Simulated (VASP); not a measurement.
# ScPd (Pm-3m) in VASP: elastic constants with PBEsol

Aim: the elastic constants of ScPd with PBEsol.

All numbers are computed with VASP 6.6.1; they aren't measurements. Logs are shortened: lines on timing, memory, paths and dates and some standing lists are left out, and cuts for length are marked.

## 1. The crystal as given

The structure is cubic, space group Pm-3m (No. 221). Conventional cell: a = 3.268 Å, b = 3.268 Å, c = 3.268 Å, α = 90.00°, β = 90.00°, γ = 90.00°. Sc (site symmetry m-3m) is surrounded by 8 Pd at 2.83 Å. Pd (site symmetry m-3m) is surrounded by 8 Sc at 2.83 Å.

## 2. Elastic constants, PBEsol

INCAR

```
ALGO = Normal ; EDIFF = 1E-8
ENCUT = 600 ; GGA = PS
IBRION = 6 ; ISIF = 3
ISMEAR = -1 ; LASPH = True
LCHARG = False ; LREAL = False
LWAVE = False ; NBANDS = 18
NELM = 100 ; NFREE = 2
NSW = 1 ; POTIM = 0.015
PREC = Accurate ; SIGMA = 0.15
```

KPOINTS

```
k-points
0
Gamma
  12 12 12
```

POSCAR

```
ScPd
1.0
    3.2678601076      0.0000000000      0.0000000000
    0.0000000000      3.2678601076      0.0000000000
    0.0000000000      0.0000000000      3.2678601076
Sc Pd
1 1
Direct
    0.5000000000      0.5000000000      0.5000000000
    0.0000000000      0.0000000000      0.0000000000
```

Potentials or basis: VASP PAW PBE potentials, release 64 (Sc_sv, Pd).

On the command line:

```bash
$ cat potpaw_PBE.64/Sc_sv/POTCAR potpaw_PBE.64/Pd/POTCAR > POTCAR
$ mpirun -np 1 vasp_std > vasp.out
```

OUTCAR:

```text
EDIFF = 1E-8
   ENCUT = 600
   GGA = PS
   IBRION = 6
   ISIF = 3
   ISMEAR = -1
   LASPH = True
   LREAL = False
   NELM = 100
   NFREE = 2
   NSW = 1
   POTIM = 0.015
   PREC = Accurate

 ion  position               nearest neighbor table
   1  0.500  0.500  0.500-   2 2.83   2 2.83   2 2.83   2 2.83   2 2.83   2 2.83   2 2.83   2 2.83

   2  0.000  0.000  0.000-   1 2.83   1 2.83   1 2.83   1 2.83   1 2.83   1 2.83   1 2.83   1 2.83

  LATTYP: Found a simple cubic cell.
 ALAT       =     3.2678601076

  Lattice vectors:

 A1 = (   3.2678601076,   0.0000000000,   0.0000000000)
 A2 = (   0.0000000000,   3.2678601076,   0.0000000000)
 A3 = (   0.0000000000,   0.0000000000,   3.2678601076)

Analysis of symmetry for initial positions (statically):
=====================================================================
 Subroutine PRICEL returns:
 Original cell was already a primitive cell.

 Routine SETGRP: Setting up the symmetry group for a
 simple cubic supercell.

 Subroutine GETGRP returns: Found 48 space group operations
 (whereof 48 operations were pure point group operations)
 out of a pool of 48 trial point group operations.

The static configuration has the point symmetry O_h .

Analysis of symmetry for dynamics (positions and initial velocities):
=====================================================================
 Subroutine PRICEL returns:
 Original cell was already a primitive cell.

 Routine SETGRP: Setting up the symmetry group for a
 simple cubic supercell.

 Subroutine GETGRP returns: Found 48 space group operations
 (whereof 48 operations were pure point group operations)
 out of a pool of 48 trial point group operations.

The dynamic configuration has the point symmetry O_h .

 Subroutine INISYM returns: Found 48 space group operations
 (whereof 48 operations are pure point group operations),
 and found     1 'primitive' translations

[... 340 lines left out ...]
 cond. band min:       7.4633285748   @ k =   0.2500   0.5000   0.4167
 fundamental gap:      0.0376518892
 Fermi energy:         7.4497878749

 k-point     1 :       0.0000    0.0000    0.0000
  band No.  band energies     occupation
      1     -42.1152      2.00000
      2     -20.7325      2.00000
      3     -20.7325      2.00000
      4     -20.7325      2.00000
      5       0.5833      2.00000
      6       2.6572      2.00000
[... 481 lines left out ...]
      5       2.7387      2.00000
      6       2.9179      2.00000
[... 10 lines left out ...]
     17      15.5812      0.00000
     18      17.3698      0.00000

 [... further k-points ...]
[... 5 lines left out ...]
  --------------------------------------------------------------------------------------
  -------------------------------------------------------------------------------------
  Total        0.0420564      0.0427765      0.0427765     -0.0000000      0.0000000     -0.0000000
  in kB        1.9308684      1.9639296      1.9639296     -0.0000000      0.0000000     -0.0000000
  external PRESSURE =       1.9529092 kB  Pullay stress =       0.0000000 kB
[... 17 lines left out ...]
  FREE ENERGIE OF THE ION-ELECTRON SYSTEM (eV)
  ---------------------------------------------------
  free  energy   TOTEN  =       -14.3987553226 eV

  energy  without entropy=      -14.2923704887  energy(sigma->0) =      -14.34556291

 INTERNAL STRAIN TENSORS FROM STRAINED CELLS
 ============================================

 INTERNAL STRAIN TENSOR FOR ION    1 for displacements in x,y,z  (eV/Angst):
          X           Y           Z          XY          YZ          ZX
  --------------------------------------------------------------------------------
  x     0.00000     0.00000     0.00000     0.00000     0.00000     0.00000
  y     0.00000     0.00000     0.00000     0.00000     0.00000     0.00000
  z     0.00000     0.00000     0.00000     0.00000     0.00000     0.00000

 INTERNAL STRAIN TENSORS FROM DISPLACED ATOMS
 ============================================

 INTERNAL STRAIN TENSOR FOR ION    1 for displacements in x,y,z  (eV/Angst):
          X           Y           Z          XY          YZ          ZX
  --------------------------------------------------------------------------------
  x     0.00000     0.00000     0.00000     0.00000     0.00000     0.00000
  y     0.00000     0.00000     0.00000     0.00000     0.00000     0.00000
  z     0.00000     0.00000     0.00000     0.00000     0.00000     0.00000

 INTERNAL STRAIN TENSOR FOR ION    2 for displacements in x,y,z  (eV/Angst):
          X           Y           Z          XY          YZ          ZX
  --------------------------------------------------------------------------------
  x     0.00000     0.00000     0.00000     0.00000     0.00000     0.00000
  y     0.00000     0.00000     0.00000     0.00000     0.00000     0.00000
  z     0.00000     0.00000     0.00000     0.00000     0.00000     0.00000

 Eigenvectors and eigenvalues of the dynamical matrix
 ----------------------------------------------------

   1 f  =    5.080257 THz    31.920194 2PiTHz  169.459119 cm-1    21.010244 meV
             X         Y         Z           dx          dy          dz
      1.633930  1.633930  1.633930    -0.838370   -0.000000    0.000000
      0.000000  0.000000  0.000000     0.545102    0.000000    0.000000
[... 21 lines left out ...]
   6 f/i=    0.000854 THz     0.005365 2PiTHz    0.028481 cm-1     0.003531 meV
             X         Y         Z           dx          dy          dz
      1.633930  1.633930  1.633930    -0.000000   -0.415049    0.353370
      0.000000  0.000000  0.000000    -0.000000   -0.638348    0.543485

--------------------------------------------------------------------------------------------------------

 ELASTIC MODULI CONTR FROM IONIC RELAXATION (kBar)
 Direction    XX          YY          ZZ          XY          YZ          ZX
 --------------------------------------------------------------------------------
 XX           0.0000      0.0000      0.0000      0.0000      0.0000      0.0000
 YY           0.0000      0.0000      0.0000      0.0000      0.0000      0.0000
 ZZ           0.0000      0.0000      0.0000      0.0000      0.0000      0.0000
 XY           0.0000      0.0000      0.0000      0.0000      0.0000      0.0000
 YZ           0.0000      0.0000      0.0000      0.0000      0.0000      0.0000
 ZX           0.0000      0.0000      0.0000      0.0000      0.0000      0.0000
 --------------------------------------------------------------------------------

 TOTAL ELASTIC MODULI (kBar)
 Direction    XX          YY          ZZ          XY          YZ          ZX
 --------------------------------------------------------------------------------
 XX        1607.7571   1054.6316   1054.6316      0.0000     -0.0000      0.0000
 YY        1054.6316   1607.7571   1054.6316     -0.0000      0.0000      0.0000
 ZZ        1054.6316   1054.6316   1607.7571      0.0000     -0.0000     -0.0000
 XY           0.0000     -0.0000      0.0000    485.2489      0.0000      0.0000
 YZ          -0.0000      0.0000     -0.0000      0.0000    485.2489      0.0000
 ZX           0.0000      0.0000     -0.0000      0.0000      0.0000    485.2489
 --------------------------------------------------------------------------------
```

OSZICAR:

```text
N       E                     dE             d eps       ncg     rms          rms(c)
DAV:   1     0.209097148921E+03    0.20910E+03   -0.11109E+04  3064   0.135E+03
DAV:   2    -0.663789111329E+01   -0.21574E+03   -0.20901E+03  3048   0.383E+02
[... 207 lines left out ...]
DAV:   4    -0.143987770725E+02    0.35994E-03   -0.13438E-03  8042   0.213E-01    0.377E-02
DAV:   5    -0.143987786396E+02   -0.15671E-05   -0.15785E-04 10702   0.105E-01    0.324E-02
DAV:   6    -0.143987585737E+02    0.20066E-04   -0.28726E-05  7626   0.323E-02    0.151E-02
DAV:   7    -0.143987553363E+02    0.32374E-05   -0.18861E-05  8448   0.253E-02    0.126E-03
DAV:   8    -0.143987553326E+02    0.37167E-08   -0.78399E-07  7980   0.580E-03    0.981E-04
DAV:   9    -0.143987553220E+02    0.10592E-07   -0.39976E-08  8158   0.133E-03    0.112E-04
DAV:  10    -0.143987553226E+02   -0.55661E-09   -0.20188E-09  3858   0.369E-04
  17 F= -.14398755E+02 E0= -.14345563E+02  d E =-.106385E+00
```

stdout:

```text
POSCAR found type information on POSCAR ScPd
 POSCAR found :  2 types and       2 ions
 scaLAPACK will be used
 -----------------------------------------------------------------------------
|                                                                             |
|                                                                             |
|     You enforced a specific xc type in the INCAR file but a different       |
|     I HOPE YOU KNOW WHAT YOU ARE DOING!                                     |
|                                                                             |
[... 33 lines left out ...]
 Finite differences progress:
 bond charge predicted
 Finite differences progress:
 bond charge predicted
 Finite differences progress:
 bond charge predicted
 Finite differences progress:
 bond charge predicted
 Finite differences progress:
 bond charge predicted
 Finite differences progress:
```

It took 21 min on 1 thread of Intel Xeon Platinum 8559C (Emerald Rapids), shared host; peak memory 0.73 GiB.

Results:

```yaml
Elastic_constants_C11_C12_C44: 161, 105, 49 GPa
Voigt_bulk_modulus: 124 GPa
Highest_phonon_frequency_at_Γ_LO-TO_splitting_left_out: 169 cm⁻¹
```

Phonon frequencies in cm⁻¹ (negative: imaginary):
| q point | frequencies |
| --- | --- |
| (0.000, 0.000, 0.000) | 0 0 0 169 169 169 |

Elastic tensor in Voigt notation (GPa, in the Cartesian axes of the cell as first typed):
```
161 105 105   0   0   0
105 161 105   0   0   0
105 105 161   0   0   0
  0   0   0  49   0   0
  0   0   0   0  49   0
  0   0   0   0   0  49
```

Clamped-ion elastic tensor (GPa):
```
161 105 105   0   0   0
105 161 105   0   0   0
105 105 161   0   0   0
  0   0   0  49   0   0
  0   0   0   0  49   0
  0   0   0   0   0  49
```

Caveat: the PAW data sets were made with another functional, which shifts forces and pressure a little.
